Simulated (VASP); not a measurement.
# BeAu (P2_13) in VASP: single point with PBEsol

Aim: the single point of BeAu with PBEsol.

All numbers are computed with VASP 6.6.1; they aren't measurements. Logs are shortened: lines on timing, memory, paths and dates and some standing lists are left out, and cuts for length are marked.

### Step 1. The cell of the first run

Symmetry: P2_13, No. 198, cubic system. Conventional cell: a = 4.659 Å, b = 4.659 Å, c = 4.659 Å, α = 90.00°, β = 90.00°, γ = 90.00°. Be (site symmetry 3) has 7 Au at 2.48 to 2.50 Å and 6 Be at 2.88 Å within 3.3 Å. Au (site symmetry 3) has 7 Be at 2.48 to 2.50 Å and 6 Au at 2.88 Å within 3.3 Å.

### Step 2. Single point, PBEsol

INCAR

```
SYSTEM = BeAu
  PREC = Accurate
  ENCUT = 600
  EDIFF = 1E-6
  ISMEAR = 0
  SIGMA = 0.1
  LREAL = .False.
  LASPH = .True.
  NELM = 120
  ALGO = Normal
  ISIF = 2
  LWAVE = .False.
  LCHARG = .False.
  GGA = PS
  NBANDS = 36
  GGA_COMPAT = .False.
```

KPOINTS

```
Automatic mesh
0
Gamma
  8 8 8
  0 0 0
```

POSCAR

```
BeAu
1.0
    4.6586653364      0.0000000000      0.0000000000
    0.0000000000      4.6586653364      0.0000000000
    0.0000000000      0.0000000000      4.6586653364
Be Au
4 4
Direct
    0.8457779568      0.8457779568      0.8457779568
    0.6542220432      0.1542220432      0.3457779568
    0.3457779568      0.6542220432      0.1542220432
    0.1542220432      0.3457779568      0.6542220432
    0.1528827442      0.1528827442      0.1528827442
    0.3471172558      0.8471172558      0.6528827442
    0.6528827442      0.3471172558      0.8471172558
    0.8471172558      0.6528827442      0.3471172558
```

Potentials or basis: VASP PAW PBE potentials, release 64 (Be, Au).

Command:

```console
$ cat potpaw_PBE.64/Be/POTCAR potpaw_PBE.64/Au/POTCAR > POTCAR
$ mpirun -np 1 vasp_std > vasp.out
```

OUTCAR:

```text
SYSTEM = BeAu
   PREC = Accurate
   ENCUT = 600
   EDIFF = 1E-6
   ISMEAR = 0
   LREAL = .False.
   LASPH = .True.
   NELM = 120
   ISIF = 2
   GGA = PS

 ion  position               nearest neighbor table
   1  0.846  0.846  0.846-   5 2.48   6 2.49   7 2.49   8 2.49   7 2.50   8 2.50   6 2.50
   2  0.654  0.154  0.346-   6 2.48   5 2.49   7 2.49   8 2.49   7 2.50   8 2.50   5 2.50
   3  0.346  0.654  0.154-   7 2.48   6 2.49   5 2.49   8 2.49   8 2.50   6 2.50   5 2.50
   4  0.154  0.346  0.654-   8 2.48   6 2.49   7 2.49   5 2.49   6 2.50   5 2.50   7 2.50
   5  0.153  0.153  0.153-   1 2.48   2 2.49   3 2.49   4 2.49   3 2.50   4 2.50   2 2.50   6 2.88
                             7 2.88   8 2.88   6 2.88   8 2.88   7 2.88
   6  0.347  0.847  0.653-   2 2.48   1 2.49   3 2.49   4 2.49   3 2.50   4 2.50   1 2.50   8 2.88
                             5 2.88   5 2.88   7 2.88   7 2.88   8 2.88
   7  0.653  0.347  0.847-   3 2.48   2 2.49   1 2.49   4 2.49   4 2.50   2 2.50   1 2.50   8 2.88
                             5 2.88   8 2.88   6 2.88   6 2.88   5 2.88
   8  0.847  0.653  0.347-   4 2.48   2 2.49   3 2.49   1 2.49   2 2.50   1 2.50   3 2.50   7 2.88
                             5 2.88   7 2.88   5 2.88   6 2.88   6 2.88

  LATTYP: Found a simple cubic cell.
 ALAT       =     4.6586653364

  Lattice vectors:

 A1 = (   4.6586653364,   0.0000000000,   0.0000000000)
 A2 = (   0.0000000000,   4.6586653364,   0.0000000000)
 A3 = (   0.0000000000,   0.0000000000,   4.6586653364)

Analysis of symmetry for initial positions (statically):
=====================================================================
 Subroutine PRICEL returns:
 Original cell was already a primitive cell.

 Routine SETGRP: Setting up the symmetry group for a
 simple cubic supercell.

 Subroutine GETGRP returns: Found 12 space group operations
 (whereof  3 operations were pure point group operations)
 out of a pool of 48 trial point group operations.

The static configuration has the point symmetry C_3 .
 The point group associated with its full space group is T   .

Analysis of symmetry for dynamics (positions and initial velocities):
=====================================================================
 Subroutine PRICEL returns:
 Original cell was already a primitive cell.

 Routine SETGRP: Setting up the symmetry group for a
 simple cubic supercell.

 Subroutine GETGRP returns: Found 12 space group operations
 (whereof  3 operations were pure point group operations)
 out of a pool of 48 trial point group operations.

The dynamic configuration has the point symmetry C_3 .
 The point group associated with its full space group is T   .

 Subroutine INISYM returns: Found 12 space group operations
 (whereof  3 operations are pure point group operations),
 and found     1 'primitive' translations

----------------------------------------------------------------------------------------

                                     Primitive cell

  volume of cell :     101.1078

  direct lattice vectors                    reciprocal lattice vectors
     4.658665336  0.000000000  0.000000000     0.214653753  0.000000000  0.000000000
     0.000000000  4.658665336  0.000000000     0.000000000  0.214653753  0.000000000
     0.000000000  0.000000000  4.658665336     0.000000000  0.000000000  0.214653753

  length of vectors
     4.658665336  4.658665336  4.658665336     0.214653753  0.214653753  0.214653753

  position of ions in fractional coordinates (direct lattice)
     0.845777957  0.845777957  0.845777957
     0.654222043  0.154222043  0.345777957
     0.345777957  0.654222043  0.154222043
     0.154222043  0.345777957  0.654222043
     0.152882744  0.152882744  0.152882744
     0.347117256  0.847117256  0.652882744
     0.652882744  0.347117256  0.847117256
     0.847117256  0.652882744  0.347117256

  ion indices of the primitive-cell ions
   primitive index   ion index
                 1           1
                 2           2
                 3           3
                 4           4
                 5           5
                 6           6
                 7           7
                 8           8

----------------------------------------------------------------------------------------

 KPOINTS: Automatic mesh

Automatic generation of k-mesh.
 Grid dimensions read from file:
 generate k-points for:    8    8    8

 Generating k-lattice:

  Cartesian coordinates                     Fractional coordinates (reciprocal lattice)
     0.026831719  0.000000000  0.000000000     0.125000000  0.000000000  0.000000000
     0.000000000  0.026831719  0.000000000     0.000000000  0.125000000  0.000000000
     0.000000000  0.000000000  0.026831719     0.000000000  0.000000000  0.125000000

  Length of vectors
     0.026831719  0.026831719  0.026831719

  Shift w.r.t. Gamma in fractional coordinates (k-lattice)
     0.000000000  0.000000000  0.000000000

 Subroutine IBZKPT returns following result:
 ===========================================

 Found     45 irreducible k-points:

 Following reciprocal coordinates:
            Coordinates               Weight
  0.000000  0.000000  0.000000      1.000000
  0.125000  0.000000  0.000000      6.000000
  0.250000  0.000000  0.000000      6.000000
  0.375000  0.000000  0.000000      6.000000
  0.500000  0.000000  0.000000      3.000000
  0.125000  0.125000  0.000000     12.000000
[... 16 lines left out ...]
  0.250000  0.125000  0.125000     24.000000
  0.375000  0.125000  0.125000     24.000000
 [... further k-points ...]
   k-points           NKPTS =     45   k-points in BZ     NKDIM =     45   number of bands    NBANDS=     36
   number of dos      NEDOS =    301   number of ions     NIONS =      8
   total plane-waves  NPLWV =  64000
   dimension x,y,z NGX =    40 NGY =   40 NGZ =   40
   dimension x,y,z NGXF=    80 NGYF=   80 NGZF=   80
   ions per type =               4   4
   NGX,Y,Z   is equivalent  to a cutoff of  14.27, 14.27, 14.27 a.u.
   NGXF,Y,Z  is equivalent  to a cutoff of  28.55, 28.55, 28.55 a.u.
 SYSTEM =  BeAu
   PREC   = accura    normal or accurate (medium, high low for compatibility)
   ISTART =      0    job   : 0-new  1-cont  2-samecut
   ICHARG =      2    charge: 1-file 2-atom 10-const
   ISPIN  =      1    spin polarized calculation?
   LNONCOLLINEAR =      F non collinear calculations
   LSORBIT =      F    spin-orbit coupling
   LASPH  =      T    aspherical Exc in radial PAW
   ENCUT  =  600.0 eV  44.10 Ry    6.64 a.u.   9.30  9.30  9.30*2*pi/ulx,y,z
   NELM   =    120;   NELMIN=  2; NELMDL= -5     # of ELM steps
   EDIFF  = 0.1E-05   stopping-criterion for ELM
   LREAL  =      F    real-space projection
   EDIFFG = 0.1E-04   stopping-criterion for IOM
   NSW    =      0    number of steps for IOM
   IBRION =     -1    ionic relax: 0-MD 1-quasi-New 2-CG
   NFREE  =      0    steps in history (QN), initial steepest desc. (CG)
   ISIF   =      2    stress and relaxation
   ISYM   =      2    0-nonsym 1-usesym 2-fastsym
   POTIM  = 0.5000    time-step for ionic-motion
   TEBEG  =    0.0;   TEEND  =   0.0 temperature during run
   PSTRESS=    0.0 pullay stress
   NELECT =      52.0000    total number of electrons
   NUPDOWN=      -1.0000    fix difference up-down
   EMIN   =  10.00;   EMAX   =-10.00  energy-range for DOS
   EFERMI =   0.00;   METHOD = LEGACY
   ISMEAR =     0;   SIGMA  =   0.10  broadening in eV -4-tet -1-fermi 0-gaus
   EFERMI_NEDOS =   21; number of points for ismear=-14 and -15
   IALGO  =     38    algorithm
   IMIX   =      4    mixing-type and parameters
     AMIX     =   0.40;   BMIX     =  1.00
     AMIX_MAG =   1.60;   BMIX_MAG =  1.00
  volume/ion in A,a.u.               =      12.64        85.29
  Fermi-wavevector in a.u.,A,eV,Ry     =   1.311639  2.478639 23.407432  1.720398
  Thomas-Fermi vector in A             =   2.442087
   LORBIT       =      0    0 simple, 1 ext, 2 COOP (PROOUT), +10 PAW based schemes
   GGA     = PS    functional components
   LHFCALC =     F    Hartree Fock is set to
   AEXX    =    0.0000 exact exchange contribution
   IVDW    =     0    specifies the selected vdW correction
   LEPSILON=     F    determine dielectric tensor
   LRPA    =     F    only Hartree local field effects (RPA)
 non-spin polarized calculation
 Gauss-broadening in eV      SIGMA  =   0.10
  energy-cutoff  :      600.00
  volume of cell :      101.11
 maximum number of plane-waves:      3415
 NGX is ok and might be reduce to    40
   NGX = 19   NGY = 19   NGZ = 19

 number of electron      52.0000000 magnetization

 Free energy of the ion-electron system (eV)
  ---------------------------------------------------
  ext. energy  EPLUGINS =         0.00000000
  ---------------------------------------------------
  free energy    TOTEN  =       -33.35075001 eV

  energy without entropy =      -33.34241121  energy(sigma->0) =      -33.34658061

 E-fermi :   9.0063     XC(G=0): -12.0946

 val. band max:        8.9928948492   @ k =   0.1250   0.1250   0.0000
 cond. band min:       9.0354769236   @ k =   0.3750   0.3750   0.2500
 fundamental gap:      0.0425820744
 Fermi energy:         9.0062507451

 k-point     1 :       0.0000    0.0000    0.0000
  band No.  band energies     occupation
      1      -1.8829      2.00000
      2       1.6028      2.00000
      3       1.6028      2.00000
      4       1.6028      2.00000
      5       2.3266      2.00000
      6       2.3266      2.00000
[... 28 lines left out ...]
     35      14.4780      0.00000
     36      15.2526      0.00000

 k-point     2 :       0.1250    0.0000    0.0000
  band No.  band energies     occupation
      1      -1.7656      2.00000
      2       1.5200      2.00000
      3       1.6037      2.00000
      4       1.6105      2.00000
      5       2.2462      2.00000
      6       2.2752      2.00000
[... 28 lines left out ...]
     35      14.8542      0.00000
     36      15.3172      0.00000
[... 817 lines left out ...]
     35      15.1095      0.00000
     36      15.5728      0.00000

 k-point    24 :       0.3750    0.1250    0.1250
  band No.  band energies     occupation
      1      -0.6662      2.00000
      2       0.7383      2.00000
      3       1.5255      2.00000
      4       1.6015      2.00000
      5       2.0230      2.00000
      6       2.1751      2.00000
[... 28 lines left out ...]
     35      15.1688      0.00000
     36      16.2700      0.00000

 [... further k-points ...]

------------------------ aborting loop because EDIFF is reached ----------------------------------------

  FORCE on cell =-STRESS in cart. coord.  units (eV):
  Direction    XX          YY          ZZ          XY          YZ          ZX
  --------------------------------------------------------------------------------------
  -------------------------------------------------------------------------------------
  Total       -0.0807982     -0.0807982     -0.0807982     -0.0000000      0.0000000      0.0000000
  in kB       -1.2803476     -1.2803476     -1.2803476     -0.0000000      0.0000000      0.0000000
  external PRESSURE =      -1.2803476 kB  Pullay stress =       0.0000000 kB

 VOLUME and BASIS-vectors are now :
 -----------------------------------------------------------------------------
  energy-cutoff  :      600.00
  volume of cell :      101.11
      direct lattice vectors                 reciprocal lattice vectors
     4.658665336  0.000000000  0.000000000     0.214653753  0.000000000  0.000000000
     0.000000000  4.658665336  0.000000000     0.000000000  0.214653753  0.000000000
     0.000000000  0.000000000  4.658665336     0.000000000  0.000000000  0.214653753

 POSITION                                       TOTAL-FORCE (eV/Angst)
 -----------------------------------------------------------------------------------
      3.94020      3.94020      3.94020         0.000644      0.000644      0.000644
      3.04780      0.71847      1.61086        -0.000644     -0.000644      0.000644
      1.61086      3.04780      0.71847         0.000644     -0.000644     -0.000644
      0.71847      1.61086      3.04780        -0.000644      0.000644     -0.000644
      0.71223      0.71223      0.71223         0.002437      0.002437      0.002437
      1.61710      3.94644      3.04156        -0.002437     -0.002437      0.002437
      3.04156      1.61710      3.94644         0.002437     -0.002437     -0.002437
      3.94644      3.04156      1.61710        -0.002437      0.002437     -0.002437
 -----------------------------------------------------------------------------------
    total drift:                                0.000000      0.000000      0.000000

  FREE ENERGIE OF THE ION-ELECTRON SYSTEM (eV)
  ---------------------------------------------------
  free  energy   TOTEN  =       -33.3507500123 eV

  energy  without entropy=      -33.3424112090  energy(sigma->0) =      -33.34658061
```

It took 2.2 min on 1 thread of Intel Xeon Platinum 8259CL at 2.50GHz (Skylake/Cascade Lake), shared host; peak memory 0.34 GiB.

Results:

| Item | Value |
| --- | --- |
| Free energy | -33.3508 eV |
| Pressure | -0.1 GPa |
| Largest force | 0.004 eV/Å |
| Band gap on the k mesh | zero (bands 26 and 27 overlap by 1.99 eV) |

Forces on the atoms (eV/Å):
```
Be   0.001  0.001  0.001
Be  -0.001 -0.001  0.001
Be   0.001 -0.001 -0.001
Be  -0.001  0.001 -0.001
Au   0.002  0.002  0.002
Au  -0.002 -0.002  0.002
Au   0.002 -0.002 -0.002
Au  -0.002  0.002 -0.002
```

Levels at points of the mesh, in eV from the Fermi level:
```
           k point  band 22  band 23  band 24  band 25  band 26  band 27  band 28  band 29  band 30  band 31
(0.00, 0.00, 0.00)    -2.33    -2.33    -2.33    -0.40    -0.40    -0.40     4.40     4.40     4.72     4.72
(0.50, 0.00, 0.00)    -3.47    -1.86    -1.86    -0.46    -0.46     1.04     1.04     2.94     2.94     5.31
(0.50, 0.50, 0.00)    -3.77    -3.52    -3.52     0.31     0.31     1.20     1.20     3.52     3.52     3.98
(0.50, 0.50, 0.50)    -3.48    -3.48    -3.48    -1.69    -1.69    -1.69    -1.69     6.93     6.93     6.93
```

Caveat: the PAW data sets were made with another functional, which shifts forces and pressure a little; spin-orbit coupling is left out, which moves the levels of the heavy elements.

The gap in the log of VASP goes by the Fermi energy; the results here count the filled bands.